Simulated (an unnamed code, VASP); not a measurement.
# Cs2SnI6: VASP beside the unnamed code

Wanted: the spread between two codes on one cell, functional and k mesh.

Program: the unnamed code. Level of theory: plane waves, with VASP 6.6.1 beside it; single point at PBE. Results are calculated unless marked as measured.

## Step 1: The starting structure

The cell holds 72 atoms: 8 Sn, 16 Cs and 48 I. Its edges and angles: a = 16.444 Å, b = 16.444 Å, c = 16.444 Å, α = 60.0°, β = 60.0°, γ = 60.0°. It derives from Cs2SnI6, repeated 2×2×2. Nearest the centre at fractional (0.000, 0.000, 0.000): Sn1 at 0.00 Å, I47 at 2.85 Å, I51 at 2.85 Å, I22 at 2.85 Å, I28 at 2.85 Å, I64 at 2.85 Å, I37 at 2.85 Å, Cs2 at 5.03 Å.

## Step 2: unnamed code: single point, PBE

The unnamed code runs on its default PAW (the set named soft_2) files.

With cell and atoms fixed, the geometry can't cause a difference; cores, projectors, grids and the points listed under the comparison can.

input.yaml

```yaml
crystal:
  lattice:
    - [0.0, 11.6276, 11.6276]
    - [11.6276, 0.0, 11.6276]
    - [11.6276, 11.6276, 0.0]
  atoms:
    - { symbol: Sn, position: [0.0, 0.0, 0.0] }
    - { symbol: Cs, position: [0.125, 0.125, 0.125] }
    - { symbol: Cs, position: [0.125, 0.125, 0.625] }
    - { symbol: Cs, position: [0.125, 0.625, 0.125] }
    - { symbol: Cs, position: [0.125, 0.625, 0.625] }
    - { symbol: Cs, position: [0.625, 0.125, 0.125] }
    - { symbol: Cs, position: [0.625, 0.125, 0.625] }
    - { symbol: Cs, position: [0.625, 0.625, 0.125] }
    - { symbol: Cs, position: [0.625, 0.625, 0.625] }
    - { symbol: Cs, position: [0.375, 0.375, 0.375] }
    - { symbol: Cs, position: [0.375, 0.375, 0.875] }
    - { symbol: Cs, position: [0.375, 0.875, 0.375] }
    - { symbol: Cs, position: [0.375, 0.875, 0.875] }
    - { symbol: Cs, position: [0.875, 0.375, 0.375] }
    - { symbol: Cs, position: [0.875, 0.375, 0.875] }
    - { symbol: Cs, position: [0.875, 0.875, 0.375] }
    - { symbol: Cs, position: [0.875, 0.875, 0.875] }
    - { symbol: I, position: [0.37732, 0.12268, 0.12268] }
    - { symbol: I, position: [0.37732, 0.12268, 0.62268] }
    - { symbol: I, position: [0.37732, 0.62268, 0.12268] }
    - { symbol: I, position: [0.37732, 0.62268, 0.62268] }
    - { symbol: I, position: [0.87732, 0.12268, 0.12268] }
    - { symbol: I, position: [0.87732, 0.12268, 0.62268] }
    - { symbol: I, position: [0.87732, 0.62268, 0.12268] }
    - { symbol: I, position: [0.87732, 0.62268, 0.62268] }
    - { symbol: I, position: [0.12268, 0.37732, 0.12268] }
    - { symbol: I, position: [0.12268, 0.37732, 0.62268] }
    - { symbol: I, position: [0.12268, 0.87732, 0.12268] }
    - { symbol: I, position: [0.12268, 0.87732, 0.62268] }
    - { symbol: I, position: [0.62268, 0.37732, 0.12268] }
    - { symbol: I, position: [0.62268, 0.37732, 0.62268] }
    - { symbol: I, position: [0.62268, 0.87732, 0.12268] }
    - { symbol: I, position: [0.62268, 0.87732, 0.62268] }
    - { symbol: I, position: [0.12268, 0.37732, 0.37732] }
    - { symbol: I, position: [0.12268, 0.37732, 0.87732] }
    - { symbol: I, position: [0.12268, 0.87732, 0.37732] }
    - { symbol: I, position: [0.12268, 0.87732, 0.87732] }
    - { symbol: I, position: [0.62268, 0.37732, 0.37732] }
    - { symbol: I, position: [0.62268, 0.37732, 0.87732] }
    - { symbol: I, position: [0.62268, 0.87732, 0.37732] }
    - { symbol: I, position: [0.62268, 0.87732, 0.87732] }
    - { symbol: I, position: [0.37732, 0.12268, 0.37732] }
    - { symbol: I, position: [0.37732, 0.12268, 0.87732] }
    - { symbol: I, position: [0.37732, 0.62268, 0.37732] }
    - { symbol: I, position: [0.37732, 0.62268, 0.87732] }
    - { symbol: I, position: [0.87732, 0.12268, 0.37732] }
    - { symbol: I, position: [0.87732, 0.12268, 0.87732] }
    - { symbol: I, position: [0.87732, 0.62268, 0.37732] }
    - { symbol: I, position: [0.87732, 0.62268, 0.87732] }
    - { symbol: I, position: [0.12268, 0.12268, 0.37732] }
    - { symbol: I, position: [0.12268, 0.12268, 0.87732] }
    - { symbol: I, position: [0.12268, 0.62268, 0.37732] }
    - { symbol: I, position: [0.12268, 0.62268, 0.87732] }
    - { symbol: I, position: [0.62268, 0.12268, 0.37732] }
    - { symbol: I, position: [0.62268, 0.12268, 0.87732] }
    - { symbol: I, position: [0.62268, 0.62268, 0.37732] }
    - { symbol: I, position: [0.62268, 0.62268, 0.87732] }
    - { symbol: I, position: [0.37732, 0.37732, 0.12268] }
    - { symbol: I, position: [0.37732, 0.37732, 0.62268] }
    - { symbol: I, position: [0.37732, 0.87732, 0.12268] }
    - { symbol: I, position: [0.37732, 0.87732, 0.62268] }
    - { symbol: I, position: [0.87732, 0.37732, 0.12268] }
    - { symbol: I, position: [0.87732, 0.37732, 0.62268] }
    - { symbol: I, position: [0.87732, 0.87732, 0.12268] }
    - { symbol: I, position: [0.87732, 0.87732, 0.62268] }
    - { symbol: Sn, position: [0.0, 0.0, 0.5] }
    - { symbol: Sn, position: [0.0, 0.5, 0.0] }
    - { symbol: Sn, position: [0.0, 0.5, 0.5] }
    - { symbol: Sn, position: [0.5, 0.0, 0.0] }
    - { symbol: Sn, position: [0.5, 0.0, 0.5] }
    - { symbol: Sn, position: [0.5, 0.5, 0.0] }
    - { symbol: Sn, position: [0.5, 0.5, 0.5] }
hamiltonian:
  xc: pbe
  pseudopotentials: { kind: paw }
kpoints:
  mp_grid: { grid: [2, 2, 2] }
scf:
  occupations: { method: gaussian, width: 0.05 }
  n_extra_bands: 22
output:
  forces: true
  stress: true
  eigenvalues: true
  write_density: true
  write_potential: true
  elf: true
  volumetric_format: npy
```

Launch:

```
dft run input.yaml --threads 8 --pin off --max-ram 36864MiB --backend cpu --events-out ev --progress --plain --runs-dir out
```

Numbers of over 12 decimals in the logs are rounded to 6 here.

The program printed:

```text
scf.n_extra_bands = 22 over 536 filled bands (N_el = 1072.0): the run solves 558 bands
Engine: dft, aarch64-unknown-linux-gnu
Pseudopotentials: kind: paw
Pseudopotential: Sn, paw, valence charge 14, recommended cutoff 420 eV (normal), Sn.paw
Pseudopotential: Cs, paw, valence charge 9, recommended cutoff 420 eV (normal), Cs.paw
Pseudopotential: I, paw, valence charge 17, recommended cutoff 420 eV (normal), I.paw
Functional definition: PBE
  parameter kappa = 0.804
  parameter beta = 0.066725
  exchange = pbe_x(kappa = kappa, mu = beta*pi^2/3)
  correlation = pbe_c(beta = beta)
Crystal: 72 atoms, lattice volume = 3144.128 Å³
Basis set: ecut = 420 eV, 61527 PW (Γ), exchange–correlation on 240×240×240 points (8 copies of the dense FFT grid, shifted against one another)
Bands: 558, of which v1, the nominal top of the filled ones, is band 536 counted from 1 (535 counted from 0)
Symmetry: 384 space group operations
Space group: Fm-3m (ITA 225), of the structure as read, at distance tolerance 1.5e-4 Å
k-points: 3 of 8
Non-local potential: Sn, projectors of the file, l = 0: 2, l = 1: 2, l = 2: 2, l = 3: 2
Non-local potential: Cs, projectors of the file, l = 0: 3, l = 1: 2, l = 2: 2, l = 3: 2
Non-local potential: I, projectors of the file, l = 0: 2, l = 1: 2, l = 2: 2, l = 3: 2
PAW form: soft (Blöchl's): semilocal exchange-correlation on the pseudo side does not see the compensation charge
PAW one-centre angular grid: Sn, 590 points (default); XC on 64 Gauss nodes
PAW one-centre angular grid: Cs, 194 points (default); XC on 64 Gauss nodes
PAW one-centre angular grid: I, 590 points (default); XC on 64 Gauss nodes
Initial density: superposition of atomic densities (neutral atoms: chi_scale 0, normalization atom), corrected by the library's trained network
Initial wavefunctions: pseudopotential atomic-orbital guess
Functional: x = pbe(κ = 0.804, μ = 0.219515), c = pbe(β = 0.066725)
SCF iter   1: F=—  HF=-499610.912381 eV  |F-HF|=—  |Δ(HF+E_count)|=         —  Δρ=7.75e-4  dr2=1.92e-2  ethr=1.77e-3  ⟨swp⟩=7.0  Hψ=7484  notcnv=0
preconditioner: auto → Resta (q_TF=auto, 2.280 Å⁻¹)  ε∞=4.3  [insulator: Δε(μ)=0.173 eV  Ē_g=7.942 eV  σ=0.050 eV  W_gap=0.98  n_scr=608 (ndim 8)  ℏωp=14.5 eV  f_vac=0.063  D(μ)=0.61/eV (n_scr^D=0)  ε∞_Penn≈4.3]
SCF iter   2: F=—  HF=-499610.911923 eV  |F-HF|=—  |Δ(HF+E_count)|=   4.58e-4  Δρ=4.58e-4  dr2=7.66e-3  ethr=1.79e-6  ⟨swp⟩=3.0  Hψ=4614  notcnv=0  defer=21
SCF iter   3: F=—  HF=-499610.913466 eV  |F-HF|=—  |Δ(HF+E_count)|=   1.54e-3  Δρ=2.31e-4  dr2=2.19e-3  ethr=7.15e-7  ⟨swp⟩=3.0  Hψ=3935  notcnv=0  defer=21
SCF iter   4: F=—  HF=-499610.915384 eV  |F-HF|=—  |Δ(HF+E_count)|=   1.92e-3  Δρ=7.38e-5  dr2=2.46e-4  ethr=2.05e-7  ⟨swp⟩=2.0  Hψ=2809  notcnv=0  defer=21
SCF iter   5: F=—  HF=-499610.915442 eV  |F-HF|=—  |Δ(HF+E_count)|=   5.80e-5  Δρ=2.49e-5  dr2=4.12e-5  ethr=2.30e-8  ⟨swp⟩=2.0  Hψ=3123  notcnv=0  defer=21
SCF iter   6: F=—  HF=-499610.915166 eV  |F-HF|=—  |Δ(HF+E_count)|=   2.77e-4  Δρ=7.66e-6  dr2=4.04e-6  ethr=3.85e-9  ⟨swp⟩=2.0  Hψ=3241  notcnv=0  defer=21
SCF iter   7: F=—  HF=-499610.915168 eV  |F-HF|=—  |Δ(HF+E_count)|=   2.79e-6  Δρ=4.53e-6  dr2=6.55e-7  ethr=3.77e-10  ⟨swp⟩=2.0  Hψ=3227  notcnv=0  defer=21
SCF iter   8: F=-499610.915168 eV  HF=-499610.915168 eV  |F-HF|=4.94e-8  |Δ(HF+E_count)|=   1.04e-8  Δρ=1.25e-6  dr2=6.23e-8  ethr=9.33e-12  ⟨swp⟩=15.0  Hψ=16256  notcnv=0
SCF 1 converged in 8 iterations: F = -499610.915168 eV  dr2 = 6.23e-8
  greatest PAW one-centre occupation: 0.999 electrons in one spin orbital (limit 2), on the I atom at site 48 (counted from 0), in its partial waves of l = 2
SCF converged after 8 iterations
Free energy (F): -499610.915168 eV
Harris-Foulkes:  -499610.915168 eV  (|F-HF|=4.94e-8)
Internal energy: -499610.913904 eV  (E = F + TS)
E sigma→0 (E₀):  -499610.914536 eV
Entropy (-TS):   -0.001264 eV (-0.018 meV/atom)
Fermi energy:    4.762613 eV
--- Per-component energies (eV) ---
  E_band       = -20657.994399
  E_kinetic    = 12851.022662
  E_local      = -123120.516090  (includes V_loc(G=0)·N_el)
  E_nonlocal   = -4124.183060
  E_hartree    = 62958.893935
  E_xc         = -11991.181963
  E_vxc        = -8959.548524  (∫ρ·V_xc dr)
  E_paw        = -345373.702602  (= ΣΔE_a)
  E_vpaw       = -23222.582788  (= ΣTr[D̂ρ^β])
  E_aug_tail   = -0.001013  (compensation charges beyond the density's cutoff)
  E_ewald      = -90811.245773
  E_smearing   = -0.001264  (= −TS)
  E_closure    = 0.000000  (closes the sum)
  Σ components = -499610.915168   (vs F -499610.915168, Δ=0.00e0)
--- Forces (eV/Å), atoms counted from 1 ---
  atom   1  Sn    -0.00000000    -0.00000000     0.00000000
  atom   2  Cs     0.00000000    -0.00000000    -0.00000000
  atom   3  Cs    -0.00000000     0.00000000    -0.00000000
  atom   4  Cs     0.00000000     0.00000000     0.00000000
  atom   5  Cs    -0.00000000    -0.00000000    -0.00000000
  atom   6  Cs    -0.00000000     0.00000000    -0.00000000
  atom   7  Cs    -0.00000000     0.00000000     0.00000000
  atom   8  Cs    -0.00000000    -0.00000000    -0.00000000
  atom   9  Cs    -0.00000000     0.00000000     0.00000000
  atom  10  Cs    -0.00000000     0.00000000     0.00000000
  atom  11  Cs    -0.00000000     0.00000000     0.00000000
  atom  12  Cs    -0.00000000    -0.00000000    -0.00000000
  atom  13  Cs    -0.00000000     0.00000000    -0.00000000
  atom  14  Cs     0.00000000     0.00000000    -0.00000000
  atom  15  Cs     0.00000000     0.00000000    -0.00000000
  atom  16  Cs     0.00000000     0.00000000     0.00000000
  atom  17  Cs     0.00000000     0.00000000    -0.00000000
  atom  18  I      0.27876873    -0.00000000     0.00000000
  atom  19  I      0.27876873    -0.00000000    -0.00000000
  atom  20  I      0.27876873    -0.00000000    -0.00000000
  atom  21  I      0.27876873    -0.00000000    -0.00000000
  atom  22  I      0.27876873    -0.00000000     0.00000000
  atom  23  I      0.27876873     0.00000000     0.00000000
  atom  24  I      0.27876873    -0.00000000    -0.00000000
[...]
atom  65  I      0.00000000     0.00000000    -0.27876873
  atom  66  Sn    -0.00000000     0.00000000    -0.00000000
  atom  67  Sn    -0.00000000     0.00000000     0.00000000
  atom  68  Sn    -0.00000000     0.00000000     0.00000000
  atom  69  Sn    -0.00000000     0.00000000    -0.00000000
  atom  70  Sn    -0.00000000     0.00000000     0.00000000
  atom  71  Sn    -0.00000000     0.00000000     0.00000000
  atom  72  Sn    -0.00000000     0.00000000    -0.00000000
  max |Σ_I F_I| component: 9.44e-16 eV/Å
--- Stress (GPa, compression-positive) ---
        1.571215      -0.000000      -0.000000
       -0.000000       1.571215      -0.000000
       -0.000000       0.000000       1.571215
  P = ⅓ Tr σ = 1.5712 GPa (15.712 kbar)
--- Band table (eV) ---
  k-point 0: bands = [... 532 lower, 4.6442, 4.6724, 4.6724, 4.6724, 4.8309, 5.8102, 5.8102, 5.8102, ... 18 higher]
  k-point 1: bands = [... 532 lower, 4.5008, 4.5008, 4.5321, 4.5321, 5.3800, 5.3800, 5.9982, 5.9982, ... 18 higher]
  k-point 2: bands = [... 532 lower, 4.3775, 4.3775, 4.6582, 4.6582, 5.5661, 5.5661, 5.8391, 5.8391, ... 18 higher]
```

Elapsed: 2.4 min, on 8 threads of Arm Neoverse V1, shared host; peak memory 23 GiB; 19 min of CPU time.

The run ends at a pressure of 1.57 GPa, with forces up to 0.28 eV/Å.

(Continued in part 2 of 2.)

[Lines on the potential files, build, host, timing and source positions are cut from VASP's logs without a mark.]

[Logs are printed without paths, hosts, clocks, repeated set-up lines and the standing remarks that a program may print on its own settings, such as how far it seeks lower states.]

[Hosts, paths, dates, database ids (printed as entryN), source tags and the programs' standing remarks are cut or masked in the printed files.]
